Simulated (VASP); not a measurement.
# Gap of CaB6, level by level

Which functional reproduces the measured band gap of CaB6, and what does it cost? The levels: LDA, PBEsol, PBE, r2SCAN, TB-mBJ, AM05, HSE06, PBE-EpsX and r2SCAN0. LASPH is on for some levels and off for others; the table marks which. The start is a cell from a database of measured crystal structures.

Program: VASP 6.6.1. Level of theory: LDA; plane waves and PAW (Ca_sv, B), in the first sound run; inputs show where later runs differ. Results are calculated unless marked as measured.

**Measured values to reproduce.**

“Bulk Band Gaps in Divalent Hexaborides” (2001, arxiv:cond-mat/0107429) reports for CaB6, cubic hexaboride, by ARPES combined with RIXS and x-ray absorption (Al-flux-grown single crystal, chemical potential at bottom of conduction band): band gap (X-point gap between valence band maximum and conduction band minimum) 1.15 eV [Conduction band not seen in ARPES; gap is valence band to Fermi level, with the Fermi …].

This is a report of a sequence of runs, with most program output left out.

The database entry behind the starting cell differs from later determinations by our own check (0.1 to 0.3 % short, old inner coordinate), so it need not match the best structure at ambient conditions.

## 1. Starting point

It takes space group Pm-3m (No. 221, cubic). Conventional cell: a = 4.145 Å, b = 4.145 Å, c = 4.145 Å, α = 90.00°, β = 90.00°, γ = 90.00°. Ca has 24 B at 3.05 Å nearest. Nearest to B lie 6 B at 1.72 to 2.43 Å and 4 Ca at 3.05 Å. Farther neighbours are not listed.

## 2. Bands with LDA

Levels along the symmetry lines show where the bands peak and cross; KPOINTS_OPT computes them in the converged potential. LDA, the lowest rung, knows the local density alone.

INCAR

```
SYSTEM = CaB6
PREC = Accurate
ENCUT = 420
EDIFF = 1E-06
NELM = 100
ISMEAR = 0
SIGMA = 0.02
LREAL = .FALSE.
ALGO = Normal
GGA = CA
NBANDS = 32
LORBIT = 11
LWAVE = .FALSE.
LCHARG = .FALSE.
KPAR = 8
```

POSCAR

```
CaB6
1.0
    4.1450000000      0.0000000000      0.0000000000
    0.0000000000      4.1450000000      0.0000000000
    0.0000000000      0.0000000000      4.1450000000
Ca B
1 6
Direct
    0.5000000000      0.5000000000      0.5000000000
    0.0000000000      0.0000000000      0.2930000000
    0.0000000000      0.0000000000      0.7070000000
    0.2930000000      0.0000000000      0.0000000000
    0.7070000000      0.0000000000      0.0000000000
    0.0000000000      0.2930000000      0.0000000000
    0.0000000000      0.7070000000      0.0000000000
```

KPOINTS

```
Automatic mesh
0
Gamma
4 4 4
0 0 0
```

KPOINTS_OPT

```
Line mode
12
Line-mode
Reciprocal
  0.00000000   0.00000000   0.00000000 GAMMA
  0.00000000   0.50000000   0.00000000 X

  0.00000000   0.50000000   0.00000000 X
  0.50000000   0.50000000   0.00000000 M

  0.50000000   0.50000000   0.00000000 M
  0.00000000   0.00000000   0.00000000 GAMMA

  0.00000000   0.00000000   0.00000000 GAMMA
  0.50000000   0.50000000   0.50000000 R

  0.50000000   0.50000000   0.50000000 R
  0.00000000   0.50000000   0.00000000 X

  0.50000000   0.50000000   0.00000000 M
  0.50000000   0.50000000   0.50000000 R
```

Potentials, in the order of the species: Ca_sv and B (PBE family, release 64).

On the command line:

```console
$ mpirun -np 8 vasp_std
```

The job ended after 11 s (8 MPI ranks of AMD EPYC 9R45, shared host; peak memory 1.2 GiB; 80 s of CPU time).

The PAW data sets were made with PBE, though LDA sets exist; this is a small mismatch. At this level the cell is under a tension of 3.5 GPa, so at these settings it is away from equilibrium.

Numbers from this step:

```yaml
scf_cycles: 14
electrons: 28
bands: 32
irreducible_k_points: 10
symmetry_operations: 48
free_energy_toten: -49.01 eV
fermi_energy: 4.286 eV
pressure: -3.550 GPa
metallic: no
least_gap_on_mesh_and_path: 0.08060 eV
least_direct_gap_on_mesh_and_path: 0.08060 eV
valence_top_at_k: 0.5, 0, 0
conduction_bottom_at_k: 0.5, 0, 0
least_direct_gap_at_k: 0.5, 0, 0
```

The electronic bands at the labelled points (eV, zero at the valence-band top; v1 is the highest filled band, c1 the lowest empty one):

```
          point     v4     v3     v2     v1    c1    c2    c3    c4
              Γ  -4.78  -0.38  -0.38  -0.38  3.22  3.22  3.22  3.41
0.45 of the way  -3.23  -1.34  -1.34  -0.23  1.23  3.73  3.73  3.73
              X  -2.27  -2.27  -1.50   0.00  0.08  3.31  3.31  3.80
0.55 of the way  -2.52  -2.46  -1.62  -1.33  1.66  3.25  4.40  4.52
              M  -2.59  -2.59  -1.22  -1.22  3.28  3.28  4.01  4.40
0.45 of the way  -2.78  -2.44  -1.91  -1.29  2.18  2.46  4.07  4.08
              Γ  -4.78  -0.38  -0.38  -0.38  3.22  3.22  3.22  3.41
0.45 of the way  -2.81  -2.49  -2.49  -1.93  3.16  3.16  4.21  4.38
              R  -4.18  -0.92  -0.92  -0.92  4.23  4.72  4.72  4.86
0.45 of the way  -3.38  -2.30  -2.10  -1.10  3.19  4.12  4.22  4.53
              X  -2.27  -2.27  -1.50   0.00  0.08  3.31  3.31  3.80
      jump to M  -2.59  -2.59  -1.22  -1.22  3.28  3.28  4.01  4.40
0.55 of the way  -3.61  -2.38  -0.99  -0.99  4.37  4.53  4.53  4.54
              R  -4.18  -0.92  -0.92  -0.92  4.23  4.72  4.72  4.86
```

Of the projections kept (Ca, B), the largest for each band there; the rest of the weight can lie on other orbitals:

```
point      v4      v3      v2      v1       c1       c2       c3       c4
    Γ  B 0.96  B 0.92  B 0.92  B 0.92   B 1.00   B 1.00   B 1.00  Ca 0.84
    X  B 0.98  B 0.98  B 0.98  B 1.00  Ca 0.54  Ca 0.64  Ca 0.64  Ca 1.00
    M  B 0.90  B 0.90  B 1.00  B 1.00   B 0.91   B 0.91  Ca 0.94  Ca 0.79
    Γ  B 0.96  B 0.92  B 0.92  B 0.92   B 1.00   B 1.00   B 1.00  Ca 0.84
    R  B 0.94  B 0.99  B 1.00  B 1.00  Ca 1.00  Ca 1.00  Ca 1.00  Ca 0.91
    X  B 0.98  B 0.98  B 0.98  B 1.00  Ca 0.54  Ca 0.64  Ca 0.64  Ca 1.00
```

Force by atom:

```
atom  x (eV/Å)  y (eV/Å)  z (eV/Å)  size
 Ca1      0.00      0.00      0.00  0.00
  B2      0.00      0.00      1.15  1.15
  B3      0.00      0.00     -1.15  1.15
  B4      1.15      0.00      0.00  1.15
  B5     -1.15      0.00      0.00  1.15
  B6      0.00      1.15      0.00  1.15
  B7      0.00     -1.15      0.00  1.15
```

The gap is 0.08 eV, direct at X. The gap lies -1.07 eV from the measured 1.15 eV.

## 3. Bands with PBEsol

This step: PBEsol; plane waves and PAW (Ca_sv, B) (VASP 6.6.1).

PBEsol restores the gradient expansion of exchange and is tuned for the cells of solids.

Changes to INCAR since step 2:

```diff
@@ -9,3 +9,3 @@
 ALGO = Normal
-GGA = CA
+GGA = PS
 NBANDS = 32
```

POSCAR is that of step 2.

KPOINTS is that of step 2.

KPOINTS_OPT is that of step 2.

On the command line:

```console
$ mpirun -np 8 vasp_std
```

It took 11 s on 8 MPI ranks; peak memory 1.3 GiB; 82 s of CPU time.

The PAW data sets were made with PBE, which is usual practice but a small mismatch for other functionals.

This step gave:

```
free energy (TOTEN)               : -46.95 eV
Fermi energy                      : 4.473 eV
pressure                          : 0.4441 GPa
least gap on mesh and path        : 0.1091 eV
least direct gap on mesh and path : 0.1091 eV
```

Electronic bands along the path, in eV, zero at the valence-band top; v1 is the highest filled band, c1 the lowest empty one:

```
          point     v4     v3     v2     v1    c1    c2    c3    c4
              Γ  -4.87  -0.37  -0.37  -0.37  3.20  3.20  3.20  3.51
0.45 of the way  -3.27  -1.35  -1.35  -0.22  1.26  3.76  3.76  3.83
              X  -2.29  -2.29  -1.48   0.00  0.11  3.37  3.37  3.90
0.55 of the way  -2.54  -2.47  -1.63  -1.30  1.69  3.27  4.53  4.63
              M  -2.60  -2.60  -1.19  -1.19  3.25  3.25  4.14  4.48
0.45 of the way  -2.80  -2.46  -1.92  -1.30  2.22  2.48  4.17  4.18
              Γ  -4.87  -0.37  -0.37  -0.37  3.20  3.20  3.20  3.51
0.45 of the way  -2.85  -2.50  -2.50  -1.95  3.24  3.24  4.32  4.37
              R  -4.21  -0.89  -0.89  -0.89  4.30  4.87  4.87  4.97
0.45 of the way  -3.39  -2.32  -2.12  -1.07  3.26  4.20  4.32  4.67
              X  -2.29  -2.29  -1.48   0.00  0.11  3.37  3.37  3.90
      jump to M  -2.60  -2.60  -1.19  -1.19  3.25  3.25  4.14  4.48
0.55 of the way  -3.63  -2.40  -0.96  -0.96  4.51  4.60  4.60  4.61
              R  -4.21  -0.89  -0.89  -0.89  4.30  4.87  4.87  4.97
```

Of the projections kept (Ca, B), the largest for each band there; the rest of the weight can lie on other orbitals:

```
point      v4      v3      v2      v1       c1       c2       c3       c4
    Γ  B 0.96  B 0.92  B 0.92  B 0.92   B 1.00   B 1.00   B 1.00  Ca 0.84
    X  B 0.98  B 0.98  B 0.98  B 1.00  Ca 0.52  Ca 0.63  Ca 0.63  Ca 0.51
    M  B 0.91  B 0.91  B 1.00  B 1.00   B 0.91   B 0.91  Ca 0.94  Ca 0.78
    Γ  B 0.96  B 0.92  B 0.92  B 0.92   B 1.00   B 1.00   B 1.00  Ca 0.84
    R  B 0.94  B 1.00  B 1.00  B 1.00  Ca 1.00  Ca 1.00  Ca 1.00  Ca 0.91
    X  B 0.98  B 0.98  B 0.98  B 1.00  Ca 0.52  Ca 0.63  Ca 0.63  Ca 0.51
```

Force by atom:

```
atom  x (eV/Å)  y (eV/Å)  z (eV/Å)  size
 Ca1      0.00      0.00      0.00  0.00
  B2      0.00      0.00      1.33  1.33
  B3      0.00      0.00     -1.33  1.33
  B4      1.33      0.00      0.00  1.33
  B5     -1.33      0.00      0.00  1.33
  B6      0.00      1.33      0.00  1.33
  B7      0.00     -1.33      0.00  1.33
```

The gap is 0.11 eV, direct at X. Against LDA that is +0.03 eV; the cost is about the same. The gap lies -1.04 eV from the measured 1.15 eV.

## 4. Bands with PBE

This step: PBE; plane waves and PAW (Ca_sv, B) (VASP 6.6.1).

PBE, the usual starting point, adds the gradient of the density.

Changes to INCAR since step 3:

```diff
@@ -9,3 +9,3 @@
 ALGO = Normal
-GGA = PS
+GGA = PE
 NBANDS = 32
```

POSCAR is that of step 3.

KPOINTS is that of step 3.

KPOINTS_OPT is that of step 3.

On the command line:

```console
$ mpirun -np 8 vasp_std
```

Wall time 11 s (8 MPI ranks); peak memory 1.3 GiB.

At this level the cell is under a pressure of 2.5 GPa, so at these settings it is away from equilibrium.

Electronic bands along the path, in eV, zero at the valence-band top; v1 is the highest filled band, c1 the lowest empty one:

```
          point     v4     v3     v2     v1    c1    c2    c3    c4
              Γ  -4.90  -0.36  -0.36  -0.36  3.23  3.23  3.23  3.54
0.45 of the way  -3.28  -1.33  -1.33  -0.22  1.32  3.77  3.77  3.86
              X  -2.27  -2.27  -1.49   0.00  0.19  3.38  3.38  3.91
0.55 of the way  -2.56  -2.45  -1.62  -1.32  1.76  3.31  4.52  4.61
              M  -2.58  -2.58  -1.21  -1.21  3.33  3.33  4.14  4.45
0.45 of the way  -2.80  -2.48  -1.90  -1.29  2.28  2.53  4.17  4.18
              Γ  -4.90  -0.36  -0.36  -0.36  3.23  3.23  3.23  3.54
0.45 of the way  -2.87  -2.48  -2.48  -1.94  3.27  3.27  4.31  4.40
              R  -4.18  -0.90  -0.90  -0.90  4.43  4.83  4.83  4.94
0.45 of the way  -3.38  -2.31  -2.14  -1.08  3.29  4.20  4.33  4.64
              X  -2.27  -2.27  -1.49   0.00  0.19  3.38  3.38  3.91
      jump to M  -2.58  -2.58  -1.21  -1.21  3.33  3.33  4.14  4.45
0.55 of the way  -3.60  -2.41  -0.97  -0.97  4.50  4.59  4.60  4.60
              R  -4.18  -0.90  -0.90  -0.90  4.43  4.83  4.83  4.94
```

Of the projections kept (Ca, B), the largest for each band there; the rest of the weight can lie on other orbitals:

```
point      v4      v3      v2      v1       c1       c2       c3       c4
    Γ  B 0.97  B 0.92  B 0.92  B 0.92   B 1.00   B 1.00   B 1.00  Ca 0.85
    X  B 0.98  B 0.98  B 0.98  B 1.00  Ca 0.52  Ca 0.64  Ca 0.64  Ca 1.00
    M  B 0.91  B 0.91  B 1.00  B 1.00   B 0.91   B 0.91  Ca 0.94  Ca 0.79
    Γ  B 0.97  B 0.92  B 0.92  B 0.92   B 1.00   B 1.00   B 1.00  Ca 0.85
    R  B 0.95  B 1.00  B 1.00  B 1.00  Ca 1.00  Ca 1.00  Ca 1.00  Ca 0.92
    X  B 0.98  B 0.98  B 0.98  B 1.00  Ca 0.52  Ca 0.64  Ca 0.64  Ca 1.00
```

The gap is 0.19 eV, direct at X. Against LDA that is +0.11 eV; the cost is about the same. The gap lies -0.96 eV from the measured 1.15 eV.

## 5. Bands with r2SCAN

This step: r2SCAN; plane waves and PAW (Ca_sv, B) (VASP 6.6.1).

r2SCAN adds the kinetic-energy density, costs more than a GGA and is run with LASPH.

Changes to INCAR since step 4:

```diff
@@ -9,3 +9,4 @@
 ALGO = Normal
-GGA = PE
+METAGGA = R2SCAN
+LASPH = .TRUE.
 NBANDS = 32
```

POSCAR is that of step 4.

KPOINTS is that of step 4.

KPOINTS_OPT is that of step 4.

On the command line:

```console
$ mpirun -np 8 vasp_std
```

Run time: 38 s. Hardware: 8 MPI ranks; peak memory 1.4 GiB.

Electronic bands along the path, in eV, zero at the valence-band top; v1 is the highest filled band, c1 the lowest empty one:

```
          point     v4     v3     v2     v1    c1    c2    c3    c4
              Γ  -5.31  -0.37  -0.37  -0.37  3.38  3.38  3.38  3.85
0.45 of the way  -3.54  -1.42  -1.42  -0.22  1.46  4.04  4.04  4.18
              X  -2.43  -2.43  -1.59   0.00  0.29  3.65  3.65  4.27
0.55 of the way  -2.77  -2.61  -1.71  -1.40  1.93  3.55  4.86  4.99
              M  -2.73  -2.73  -1.29  -1.29  3.53  3.53  4.48  4.76
0.45 of the way  -2.98  -2.68  -2.01  -1.38  2.49  2.72  4.53  4.54
              Γ  -5.31  -0.37  -0.37  -0.37  3.38  3.38  3.38  3.85
0.45 of the way  -3.10  -2.62  -2.62  -2.05  3.54  3.54  4.63  4.67
              R  -4.43  -0.95  -0.95  -0.95  4.96  5.18  5.18  5.32
0.45 of the way  -3.60  -2.46  -2.32  -1.14  3.56  4.53  4.72  4.99
              X  -2.43  -2.43  -1.59   0.00  0.29  3.65  3.65  4.27
      jump to M  -2.73  -2.73  -1.29  -1.29  3.53  3.53  4.48  4.76
0.55 of the way  -3.82  -2.59  -1.03  -1.03  4.84  4.91  4.94  4.94
              R  -4.43  -0.95  -0.95  -0.95  4.96  5.18  5.18  5.32
```

Of the projections kept (Ca, B), the largest for each band there; the rest of the weight can lie on other orbitals:

```
point      v4      v3      v2      v1       c1       c2       c3       c4
    Γ  B 0.97  B 0.92  B 0.92  B 0.92   B 1.00   B 1.00   B 1.00  Ca 0.86
    X  B 0.98  B 0.98  B 0.99  B 1.00  Ca 0.51  Ca 0.62  Ca 0.62  Ca 1.00
    M  B 0.91  B 0.91  B 1.00  B 1.00   B 0.92   B 0.92  Ca 0.94  Ca 0.78
    Γ  B 0.97  B 0.92  B 0.92  B 0.92   B 1.00   B 1.00   B 1.00  Ca 0.86
    R  B 0.95  B 1.00  B 1.00  B 1.00  Ca 1.00  Ca 1.00  Ca 1.00  Ca 0.92
    X  B 0.98  B 0.98  B 0.99  B 1.00  Ca 0.51  Ca 0.62  Ca 0.62  Ca 1.00
```

The gap is 0.29 eV, direct at X. Against LDA that is +0.21 eV; this run took 3.6 times the core time. The gap lies -0.86 eV from the measured 1.15 eV.

## 6. Bands with TB-mBJ

This step: TB-mBJ; plane waves and PAW (Ca_sv, B) (VASP 6.6.1).

TB-mBJ is a local potential fitted to gaps: it costs far less than a hybrid but gives no energy.

Changes to INCAR since step 5:

```diff
@@ -4,3 +4,3 @@
 EDIFF = 1E-06
-NELM = 100
+NELM = 150
 ISMEAR = 0
@@ -9,3 +9,3 @@
 ALGO = Normal
-METAGGA = R2SCAN
+METAGGA = MBJ
 LASPH = .TRUE.
```

POSCAR is that of step 5.

KPOINTS is that of step 5.

KPOINTS_OPT is that of step 5.

On the command line:

```console
$ mpirun -np 8 vasp_std
```

Wall time 25 s (8 MPI ranks); peak memory 1.5 GiB.

This functional is a potential without an energy, so its energies, forces and stress mean nothing and are not read.

Electronic bands along the path, in eV, zero at the valence-band top; v1 is the highest filled band, c1 the lowest empty one:

```
          point     v4     v3     v2     v1    c1    c2    c3    c4
              Γ  -5.32  -0.39  -0.39  -0.39  3.45  3.45  3.45  3.55
0.45 of the way  -3.63  -1.34  -1.34  -0.24  1.52  3.76  3.76  3.85
              X  -2.27  -2.27  -1.84   0.00  0.45  3.28  3.28  3.66
0.55 of the way  -2.93  -2.46  -1.67  -1.64  1.97  3.36  4.36  4.41
              M  -2.58  -2.58  -1.57  -1.57  3.59  3.59  4.09  4.17
0.45 of the way  -2.90  -2.85  -1.90  -1.31  2.42  2.71  3.92  4.02
              Γ  -5.32  -0.39  -0.39  -0.39  3.45  3.45  3.45  3.55
0.45 of the way  -3.23  -2.47  -2.47  -1.96  3.35  3.35  4.05  4.28
              R  -4.14  -1.27  -1.27  -1.27  4.59  4.59  4.59  4.64
0.45 of the way  -3.54  -2.53  -2.43  -1.43  3.40  4.00  4.17  4.49
              X  -2.27  -2.27  -1.84   0.00  0.45  3.28  3.28  3.66
      jump to M  -2.58  -2.58  -1.57  -1.57  3.59  3.59  4.09  4.17
0.55 of the way  -3.58  -2.74  -1.33  -1.33  4.31  4.38  4.42  4.42
              R  -4.14  -1.27  -1.27  -1.27  4.59  4.59  4.59  4.64
```

Of the projections kept (Ca, B), the largest for each band there; the rest of the weight can lie on other orbitals:

```
point      v4      v3      v2      v1       c1       c2       c3       c4
    Γ  B 0.97  B 0.91  B 0.91  B 0.91   B 1.00   B 1.00   B 1.00  Ca 0.88
    X  B 0.98  B 0.98  B 0.99  B 1.00  Ca 0.56  Ca 0.71  Ca 0.71  Ca 1.00
    M  B 0.90  B 0.90  B 1.00  B 1.00   B 0.92   B 0.92  Ca 0.96  Ca 0.83
    Γ  B 0.97  B 0.91  B 0.91  B 0.91   B 1.00   B 1.00   B 1.00  Ca 0.88
    R  B 0.95  B 1.00  B 1.00  B 1.00  Ca 0.93  Ca 0.93  Ca 0.93  Ca 1.00
    X  B 0.98  B 0.98  B 0.99  B 1.00  Ca 0.56  Ca 0.71  Ca 0.71  Ca 1.00
```

The gap is 0.45 eV, direct at X. Against LDA that is +0.37 eV; this run took 2.4 times the core time. The gap lies -0.70 eV from the measured 1.15 eV.

## 7. Bands with AM05

This step: AM05; plane waves and PAW (Ca_sv, B) (VASP 6.6.1).

AM05 is built from the electron gas and the surface model, and does well on lattice constants.

Changes to INCAR since step 6:

```diff
@@ -4,3 +4,3 @@
 EDIFF = 1E-06
-NELM = 150
+NELM = 100
 ISMEAR = 0
@@ -9,4 +9,3 @@
 ALGO = Normal
-METAGGA = MBJ
-LASPH = .TRUE.
+GGA = AM
 NBANDS = 32
```

POSCAR is that of step 6.

KPOINTS is that of step 6.

KPOINTS_OPT is that of step 6.

On the command line:

```console
$ mpirun -np 8 vasp_std
```

Elapsed: 12 s, on 8 MPI ranks; peak memory 1.3 GiB; 94 s of CPU time.

The electronic bands at the labelled points (eV, zero at the valence-band top; v1 is the highest filled band, c1 the lowest empty one):

```
          point     v4     v3     v2     v1    c1    c2    c3    c4
              Γ  -4.83  -0.37  -0.37  -0.37  3.20  3.20  3.20  3.56
0.45 of the way  -3.24  -1.34  -1.34  -0.22  1.30  3.78  3.78  3.88
              X  -2.28  -2.28  -1.45   0.00  0.15  3.39  3.39  3.93
0.55 of the way  -2.51  -2.47  -1.62  -1.28  1.73  3.30  4.55  4.64
              M  -2.59  -2.59  -1.17  -1.17  3.30  3.30  4.16  4.49
0.45 of the way  -2.78  -2.44  -1.91  -1.30  2.26  2.51  4.19  4.20
              Γ  -4.83  -0.37  -0.37  -0.37  3.20  3.20  3.20  3.56
0.45 of the way  -2.82  -2.49  -2.49  -1.94  3.27  3.27  4.33  4.38
              R  -4.20  -0.86  -0.86  -0.86  4.37  4.87  4.87  4.98
0.45 of the way  -3.38  -2.30  -2.09  -1.04  3.29  4.22  4.34  4.68
              X  -2.28  -2.28  -1.45   0.00  0.15  3.39  3.39  3.93
      jump to M  -2.59  -2.59  -1.17  -1.17  3.30  3.30  4.16  4.49
0.55 of the way  -3.62  -2.37  -0.93  -0.93  4.52  4.62  4.62  4.62
              R  -4.20  -0.86  -0.86  -0.86  4.37  4.87  4.87  4.98
```

Of the projections kept (Ca, B), the largest for each band there; the rest of the weight can lie on other orbitals:

```
point      v4      v3      v2      v1       c1       c2       c3       c4
    Γ  B 0.97  B 0.92  B 0.92  B 0.92   B 1.00   B 1.00   B 1.00  Ca 0.84
    X  B 0.98  B 0.98  B 0.98  B 1.00  Ca 0.52  Ca 0.63  Ca 0.63  Ca 1.00
    M  B 0.91  B 0.91  B 1.00  B 1.00   B 0.91   B 0.91  Ca 0.94  Ca 0.78
    Γ  B 0.97  B 0.92  B 0.92  B 0.92   B 1.00   B 1.00   B 1.00  Ca 0.84
    R  B 0.94  B 1.00  B 1.00  B 1.00  Ca 1.00  Ca 1.00  Ca 1.00  Ca 0.92
    X  B 0.98  B 0.98  B 0.98  B 1.00  Ca 0.52  Ca 0.63  Ca 0.63  Ca 1.00
```

The gap is 0.15 eV, direct at X. Against LDA that is +0.07 eV; the cost is about the same. The gap lies -1.00 eV from the measured 1.15 eV.

## 8. Starting orbitals for the hybrid

This step: PBE; plane waves and PAW (Ca_sv, B) (VASP 6.6.1).

A hybrid converges badly from random orbitals, so a cheap semilocal run writes a WAVECAR on the same mesh first.

INCAR

```
SYSTEM = CaB6
PREC = Accurate
ENCUT = 420
EDIFF = 1E-05
NELM = 100
ISMEAR = 0
SIGMA = 0.02
LREAL = .FALSE.
ALGO = Normal
GGA = PE
NBANDS = 21
LORBIT = 11
LWAVE = .TRUE.
LCHARG = .FALSE.
KPAR = 8
```

POSCAR is that of step 7.

KPOINTS is that of step 7.

On the command line:

```console
$ mpirun -np 8 vasp_std
```

Wall time 3 s (8 MPI ranks); peak memory 1.2 GiB.

The gap is read on the k-mesh alone, so it is an upper bound where the band edges lie off the mesh.

A gap read on the k-mesh alone can miss the band edges.

This step gave:

```yaml
bands: 21
free_energy_toten: -44.87 eV
fermi_energy: 4.591 eV
pressure: 2.520 GPa
gap_on_the_k_mesh: 0.1885 eV
least_direct_gap_on_the_k_mesh: 0.1885 eV
```

Force by atom:

```
atom  x (eV/Å)  y (eV/Å)  z (eV/Å)  size
 Ca1      0.00      0.00      0.00  0.00
  B2      0.00      0.00      1.34  1.34
  B3      0.00      0.00     -1.34  1.34
  B4      1.34      0.00      0.00  1.34
  B5     -1.34      0.00      0.00  1.34
  B6      0.00      1.34      0.00  1.34
  B7      0.00     -1.34      0.00  1.34
```

[end of part 1 of 2]

[Lines on the potential files, build, host, timing and source positions are cut from VASP's logs without a mark.]

[Logs are printed without paths, hosts, clocks, repeated set-up lines and the standing remarks that a program may print on its own settings, such as how far it seeks lower states.]

[Hosts, paths, dates, database ids (printed as entryN), source tags and the programs' standing remarks are cut or masked in the printed files.]

[A measured line is paired with the nearest computed mode of its activity, which favours agreement.]

[In band tables of VASP the shares of atoms and orbitals are scaled to a sum of 1 inside the atoms' spheres.]
